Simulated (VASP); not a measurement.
# YSi2Rh2 (I4/mmm) in VASP: single point with r2SCAN

Aim: the single point of YSi2Rh2 with r2SCAN.

Everything below comes from runs of VASP 6.6.1. Logs are shortened: lines on timing, memory, paths and dates and some standing lists are left out, and cuts for length are marked.

## Step 1: The cell of the first run

Symmetry: I4/mmm, No. 139, tetragonal system. The conventional cell has a = 4.070 Å, b = 4.070 Å, c = 10.015 Å, α = 90.00°, β = 90.00°, γ = 90.00°. Within 4.1 Å of Y (site symmetry 4/mmm) lie 10 Si at 3.13 to 3.77 Å and 8 Rh at 3.23 Å and 4 Y at 4.07 Å. Within 3.2 Å of Si (site symmetry 4mm) lie 4 Rh at 2.40 Å and 1 Si at 2.47 Å and 4 Y at 3.13 Å. Rh (site symmetry -4m2) has 4 Si at 2.40 Å and 4 Rh at 2.88 Å and 4 Y at 3.23 Å within 3.3 Å.

## Step 2: Single point, r2SCAN

Input file POSCAR:

```
YSi2Rh2
1.0
   -2.0350796000      2.0350796000      5.0074976500
    2.0350796000     -2.0350796000      5.0074976500
    2.0350796000      2.0350796000     -5.0074976500
Y Si Rh
1 2 2
Direct
    0.0000000000      0.0000000000      0.0000000000
    0.3766009218      0.3766009218      0.0000000000
    0.6233990782      0.6233990782      0.0000000000
    0.7500000000      0.2500000000      0.5000000000
    0.2500000000      0.7500000000      0.5000000000
```

Input file INCAR.step1:

```
PREC     = Accurate       # precision mode
ENCUT    = 520            # plane-wave cutoff, eV
ISMEAR   = -1             # smearing method
SIGMA    = 0.1            # smearing width, eV
LREAL    = False          # projectors in reciprocal space
LASPH    = True           # aspherical terms in the spheres
NELM     = 100            # most SCF steps
NBANDS   = 32             # bands
GGA      = PE             # functional
ALGO     = Normal         # electronic algorithm
EDIFF    = 1E-4           # SCF threshold, eV
LWAVE    = True           # write WAVECAR
LCHARG   = False          # write CHGCAR
```

Input file INCAR.step2:

```
PREC     = Accurate       # precision mode
ENCUT    = 520            # plane-wave cutoff, eV
EDIFF    = 1E-6           # SCF threshold, eV
ISMEAR   = -1             # smearing method
SIGMA    = 0.1            # smearing width, eV
LREAL    = False          # projectors in reciprocal space
LASPH    = True           # aspherical terms in the spheres
NELM     = 100            # most SCF steps
ALGO     = Normal         # electronic algorithm
ISIF     = 2              # what is computed and relaxed
LWAVE    = False          # write WAVECAR
LCHARG   = False          # write CHGCAR
METAGGA  = R2SCAN         # meta-GGA
LMIXTAU  = True         
NBANDS   = 32             # bands
ISTART   = 1
```

Input file KPOINTS:

```
regular mesh
0
Gamma
  11 11 11
```

Potentials or basis: VASP PAW PBE potentials, release 64 (Y_sv, Si, Rh_pv).

Run with:

```bash
$ cat potpaw_PBE.64/Y_sv/POTCAR potpaw_PBE.64/Si/POTCAR potpaw_PBE.64/Rh_pv/POTCAR > POTCAR
$ cp INCAR.step1 INCAR
$ mpirun -np 1 vasp_std > vasp.out
$ cp INCAR.step2 INCAR
$ mpirun -np 1 vasp_std > vasp.out
```

OUTCAR:

```text
PREC = Accurate
   ENCUT = 520
   EDIFF = 1E-6
   ISMEAR = -1
   LREAL = False
   LASPH = True
   NELM = 100
   ISIF = 2
   METAGGA = R2SCAN
   ISTART = 1

 ion  position               nearest neighbor table
   1  0.000  0.000  0.000-   3 3.13   3 3.13   3 3.13   2 3.13   3 3.13   2 3.13   2 3.13   2 3.13
                             5 3.23   5 3.23   4 3.23   4 3.23   4 3.23   5 3.23   5 3.23   4 3.23
   2  0.377  0.377  0.000-   4 2.40   5 2.40   5 2.40   4 2.40   3 2.47   1 3.13   1 3.13   1 3.13
                             1 3.13
   3  0.623  0.623  0.000-   5 2.40   4 2.40   4 2.40   5 2.40   2 2.47   1 3.13   1 3.13   1 3.13
                             1 3.13
   4  0.750  0.250  0.500-   2 2.40   3 2.40   2 2.40   3 2.40   5 2.88   5 2.88   5 2.88   5 2.88
                             1 3.23   1 3.23   1 3.23   1 3.23
   5  0.250  0.750  0.500-   2 2.40   3 2.40   2 2.40   3 2.40   4 2.88   4 2.88   4 2.88   4 2.88
                             1 3.23   1 3.23   1 3.23   1 3.23

  LATTYP: Found a body centered tetragonal cell.
 ALAT       =     4.0701592000
 C/A-ratio  =     2.4605905587

  Lattice vectors:

 A1 = (  -2.0350796000,   2.0350796000,   5.0074976500)
 A2 = (   2.0350796000,  -2.0350796000,   5.0074976500)
 A3 = (   2.0350796000,   2.0350796000,  -5.0074976500)

Analysis of symmetry for initial positions (statically):
=====================================================================
 Subroutine PRICEL returns:
 Original cell was already a primitive cell.

 Routine SETGRP: Setting up the symmetry group for a
 body centered tetragonal supercell.

 Subroutine GETGRP returns: Found 16 space group operations
 (whereof 16 operations were pure point group operations)
 out of a pool of 16 trial point group operations.

The static configuration has the point symmetry D_4h.

Analysis of symmetry for dynamics (positions and initial velocities):
=====================================================================
 Subroutine PRICEL returns:
 Original cell was already a primitive cell.

 Routine SETGRP: Setting up the symmetry group for a
 body centered tetragonal supercell.

 Subroutine GETGRP returns: Found 16 space group operations
 (whereof 16 operations were pure point group operations)
 out of a pool of 16 trial point group operations.

The dynamic configuration has the point symmetry D_4h.

 Subroutine INISYM returns: Found 16 space group operations
 (whereof 16 operations are pure point group operations),
 and found     1 'primitive' translations

----------------------------------------------------------------------------------------

                                     Primitive cell

  volume of cell :      82.9552

  direct lattice vectors                    reciprocal lattice vectors
    -2.035079600  2.035079600  5.007497650     0.000000000  0.245690635  0.099850272
     2.035079600 -2.035079600  5.007497650     0.245690635  0.000000000  0.099850272
     2.035079600  2.035079600 -5.007497650     0.245690635  0.245690635  0.000000000

  length of vectors
     5.775649805  5.775649805  5.775649805     0.265205515  0.265205515  0.347459029

  position of ions in fractional coordinates (direct lattice)
     0.000000000  0.000000000  0.000000000
     0.376600922  0.376600922  0.000000000
     0.623399078  0.623399078  0.000000000
     0.750000000  0.250000000  0.500000000
     0.250000000  0.750000000  0.500000000

  ion indices of the primitive-cell ions
   primitive index   ion index
                 1           1
                 2           2
                 3           3
                 4           4
                 5           5

----------------------------------------------------------------------------------------

 KPOINTS: regular mesh

Automatic generation of k-mesh.
 Grid dimensions read from file:
 generate k-points for:   11   11   11

 Generating k-lattice:

  Cartesian coordinates                     Fractional coordinates (reciprocal lattice)
     0.000000000  0.022335512  0.009077297     0.090909091  0.000000000 -0.000000000
     0.022335512  0.000000000  0.009077297     0.000000000  0.090909091 -0.000000000
     0.022335512  0.022335512  0.000000000     0.000000000  0.000000000  0.090909091

  Length of vectors
     0.024109592  0.024109592  0.031587184

  Shift w.r.t. Gamma in fractional coordinates (k-lattice)
     0.000000000  0.000000000  0.000000000

 Subroutine IBZKPT returns following result:
 ===========================================

 Found    126 irreducible k-points:

 Following reciprocal coordinates:
            Coordinates               Weight
  0.000000  0.000000  0.000000      1.000000
  0.090909  0.000000 -0.000000      8.000000
  0.181818  0.000000  0.000000      8.000000
  0.272727  0.000000 -0.000000      8.000000
  0.363636 -0.000000  0.000000      8.000000
  0.454545 -0.000000  0.000000      8.000000
[... 16 lines left out ...]
 -0.272727  0.181818  0.000000     16.000000
 -0.181818  0.181818  0.000000      4.000000
 [... further k-points ...]
   k-points           NKPTS =    126   k-points in BZ     NKDIM =    126   number of bands    NBANDS=     32
   number of dos      NEDOS =    301   number of ions     NIONS =      5
   total plane-waves  NPLWV = 110592
   dimension x,y,z NGX =    48 NGY =   48 NGZ =   48
   dimension x,y,z NGXF=    96 NGYF=   96 NGZF=   96
   ions per type =               1   2   2
   NGX,Y,Z   is equivalent  to a cutoff of  13.82, 13.82, 13.82 a.u.
   NGXF,Y,Z  is equivalent  to a cutoff of  27.63, 27.63, 27.63 a.u.
 SYSTEM =  unknown system
   PREC   = accura    normal or accurate (medium, high low for compatibility)
   ISTART =      1    job   : 0-new  1-cont  2-samecut
   ICHARG =      0    charge: 1-file 2-atom 10-const
   ISPIN  =      1    spin polarized calculation?
   LNONCOLLINEAR =      F non collinear calculations
   LSORBIT =      F    spin-orbit coupling
   LASPH  =      T    aspherical Exc in radial PAW
   ENCUT  =  520.0 eV  38.22 Ry    6.18 a.u.  10.74 10.74 10.74*2*pi/ulx,y,z
   NELM   =    100;   NELMIN=  2; NELMDL=  0     # of ELM steps
   EDIFF  = 0.1E-05   stopping-criterion for ELM
   LREAL  =      F    real-space projection
   EDIFFG = 0.1E-04   stopping-criterion for IOM
   NSW    =      0    number of steps for IOM
   IBRION =     -1    ionic relax: 0-MD 1-quasi-New 2-CG
   NFREE  =      0    steps in history (QN), initial steepest desc. (CG)
   ISIF   =      2    stress and relaxation
   ISYM   =      2    0-nonsym 1-usesym 2-fastsym
   POTIM  = 0.5000    time-step for ionic-motion
   TEBEG  =    0.0;   TEEND  =   0.0 temperature during run
   PSTRESS=    0.0 pullay stress
   NELECT =      49.0000    total number of electrons
   NUPDOWN=      -1.0000    fix difference up-down
   EMIN   =  10.00;   EMAX   =-10.00  energy-range for DOS
   EFERMI =   0.00;   METHOD = LEGACY
   ISMEAR =    -1;   SIGMA  =   0.10  broadening in eV -4-tet -1-fermi 0-gaus
   EFERMI_NEDOS =   21; number of points for ismear=-14 and -15
   IALGO  =     38    algorithm
   IMIX   =      4    mixing-type and parameters
     AMIX     =   0.40;   BMIX     =  1.00
     AMIX_MAG =   1.60;   BMIX_MAG =  1.00
  volume/ion in A,a.u.               =      16.59       111.96
  Fermi-wavevector in a.u.,A,eV,Ry     =   1.373596  2.595720 25.671008  1.886766
  Thomas-Fermi vector in A             =   2.499099
   LORBIT       =      0    0 simple, 1 ext, 2 COOP (PROOUT), +10 PAW based schemes
   METAGGA = R2SCAN    functional components
   LHFCALC =     F    Hartree Fock is set to
   AEXX    =    0.0000 exact exchange contribution
   IVDW    =     0    specifies the selected vdW correction
   LEPSILON=     F    determine dielectric tensor
   LRPA    =     F    only Hartree local field effects (RPA)
 non-spin polarized calculation
  energy-cutoff  :      520.00
  volume of cell :       82.96
 maximum number of plane-waves:      2255
 NGX is ok and might be reduce to    48
   NGX = 21   NGY = 21   NGZ = 21

 number of electron      49.0000005 magnetization

 Free energy of the ion-electron system (eV)
  ---------------------------------------------------
  ext. energy  EPLUGINS =         0.00000000
  ---------------------------------------------------
  free energy    TOTEN  =       -92.12154467 eV

  energy without entropy =      -92.05114573  energy(sigma->0) =      -92.08634520

 E-fermi :   8.6876     XC(G=0): -12.5987

 val. band max:        8.6747010114   @ k =  -0.1818   0.4545   0.0909
 cond. band min:       8.6894851062   @ k =   0.3636   0.0909   0.0000
 fundamental gap:      0.0147840948
 Fermi energy:         8.6875611335

 k-point     1 :       0.0000    0.0000    0.0000
  band No.  band energies     occupation
      1     -39.6697      2.00000
      2     -39.6697      2.00000
      3     -39.4701      2.00000
      4     -39.4701      2.00000
      5     -39.4579      2.00000
      6     -39.4100      2.00000
[... 24 lines left out ...]
     31      13.4176      0.00000
     32      14.5266      0.00000

 k-point     2 :       0.0909    0.0000   -0.0000
  band No.  band energies     occupation
      1     -39.6660      2.00000
      2     -39.6657      2.00000
      3     -39.4745      2.00000
      4     -39.4742      2.00000
      5     -39.4569      2.00000
      6     -39.4110      2.00000
[... 24 lines left out ...]
     31      13.7653      0.00000
     32      13.9802      0.00000
[... 733 lines left out ...]
     31      13.5461      0.00000
     32      14.1686      0.00000

 k-point    24 :      -0.1818    0.1818    0.0000
  band No.  band energies     occupation
      1     -39.6779      2.00000
      2     -39.6061      2.00000
      3     -39.5373      2.00000
      4     -39.4642      2.00000
      5     -39.4506      2.00000
      6     -39.4168      2.00000
[... 24 lines left out ...]
     31      13.3728      0.00000
     32      14.2082      0.00000

 [... further k-points ...]

------------------------ aborting loop because EDIFF is reached ----------------------------------------

  FORCE on cell =-STRESS in cart. coord.  units (eV):
  Direction    XX          YY          ZZ          XY          YZ          ZX
  --------------------------------------------------------------------------------------
  -------------------------------------------------------------------------------------
  Total       -1.5167440     -1.5167440     -1.5806987      0.0000000      0.0000000      0.0000000
  in kB      -29.2940442    -29.2940442    -30.5292490      0.0000000      0.0000000      0.0000000
  external PRESSURE =     -29.7057791 kB  Pullay stress =       0.0000000 kB

 VOLUME and BASIS-vectors are now :
 -----------------------------------------------------------------------------
  energy-cutoff  :      520.00
  volume of cell :       82.96
      direct lattice vectors                 reciprocal lattice vectors
    -2.035079600  2.035079600  5.007497650     0.000000000  0.245690635  0.099850272
     2.035079600 -2.035079600  5.007497650     0.245690635  0.000000000  0.099850272
     2.035079600  2.035079600 -5.007497650     0.245690635  0.245690635  0.000000000

 POSITION                                       TOTAL-FORCE (eV/Angst)
 -----------------------------------------------------------------------------------
      0.00000      0.00000      0.00000         0.000000      0.000000      0.000000
      0.00000      0.00000      3.77166        -0.000000     -0.000000      0.033656
      0.00000      0.00000      6.24334         0.000000      0.000000     -0.033656
     -0.00000      2.03508      2.50375         0.000000      0.000000     -0.000000
      2.03508     -0.00000      2.50375         0.000000      0.000000      0.000000
 -----------------------------------------------------------------------------------
    total drift:                                0.000000     -0.000000      0.000000

  FREE ENERGIE OF THE ION-ELECTRON SYSTEM (eV)
  ---------------------------------------------------
  free  energy   TOTEN  =       -92.1215446675 eV

  energy  without entropy=      -92.0511457302  energy(sigma->0) =      -92.08634520
```

Run time: 64 min. Hardware: 1 thread of Intel Xeon 8259CL, shared host; peak memory 0.63 GiB.

Results:

```
Free energy            : -92.1215 eV
Pressure               : -3.0 GPa
Largest force          : 0.034 eV/Å
Band gap on the k mesh : zero (an odd number of electrons rules out a gap without spin polarisation)
```

Forces on the atoms (eV/Å):
```
Y    0.000  0.000  0.000
Si   0.000  0.000  0.034
Si   0.000  0.000 -0.034
Rh   0.000  0.000  0.000
Rh   0.000  0.000  0.000
```

Stress tensor (GPa, compression positive):
```
-2.93  0.00  0.00
 0.00 -2.93  0.00
 0.00  0.00 -3.05
```

Levels at points of the mesh, in eV from the Fermi level:
```csv
k point,band 22,band 23,band 24,band 25,band 26,band 27,band 28,band 29
"(0.00, 0.00, 0.00)",-1.47,-0.91,-0.91,-0.37,-0.02,2.24,2.24,2.94
```

Caveat: the PAW data sets were made with another functional, which shifts forces and pressure a little.
